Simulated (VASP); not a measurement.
Runs of VASP 6.6.1 on CeNiAsO. It takes space group P4/nmm (No. 129, tetragonal). The conventional cell has a = 4.015 Å, b = 4.015 Å, c = 7.907 Å, α = 90.00°, β = 90.00°, γ = 90.00°. Around Ce (site symmetry 4mm) lie 4 O at 2.35 Å. As (site symmetry 4mm) has 4 Ni at 2.33 Å as nearest neighbours. Ni (site symmetry -4m2) is surrounded by 4 As at 2.33 Å. O (site symmetry -4m2) has 4 Ce at 2.35 Å as nearest neighbours. The cell is a database's computed one.

```csv
level,potentials or basis,gap on the mesh (eV),pressure (GPa),moment (μB),relaxed volume (Å³/atom),largest force (eV/Å)
RPBE,"VASP PAW PBE potentials, release 64 (Ce, As, Ni, O)",none,0.0,0.00,16.49,0.01
LDA,"VASP PAW LDA potentials, release 64 (Ce, As, Ni, O)",none,0.1,0.00,14.92,0.01
revPBE,"VASP PAW PBE potentials, release 64 (Ce, As, Ni, O)",none,0.1,0.00,16.34,0.01
PBEsol,"VASP PAW PBE potentials, release 64 (Ce, As, Ni, O)",none,0.0,0.00,(a),-
```

Alike in all rows: task relaxation of cell and atoms; spin collinear, ferromagnetic start; cell relaxed; k mesh 5 × 5 × 3; cutoff (eV) 600; smearing fermi-dirac 0.05 eV.

Task: Fill in the values left out.

Result: (a) 15.26.

Caveats: the magnetic or orbital state may not be the lowest; spin-orbit coupling is left out, which moves the levels of the heavy elements; without U or exact exchange the f levels are misplaced, which can close gaps and shift moments and volumes; the PAW data sets were made with another functional, which shifts forces and pressure a little (some runs).

A k mesh can miss the band edges, and the runs leave out spin-orbit coupling on As, Ce.

A gap of «none» marks a metal or a gap under the smearing width.

Runs at the PBE level aren't shown here.

Wall-clock times with 8 atoms in the input: PBEsol cell relaxation, 14 min; revPBE cell relaxation, 14 min; RPBE cell relaxation, 19 min; LDA cell relaxation, 27 min. They ran on one MPI rank of Intel Xeon 6975P-C (Granite Rapids). Launch command: `mpirun -np 1 vasp_std > vasp.out`. This isn't a like-for-like benchmark. The hosts were shared with other jobs.
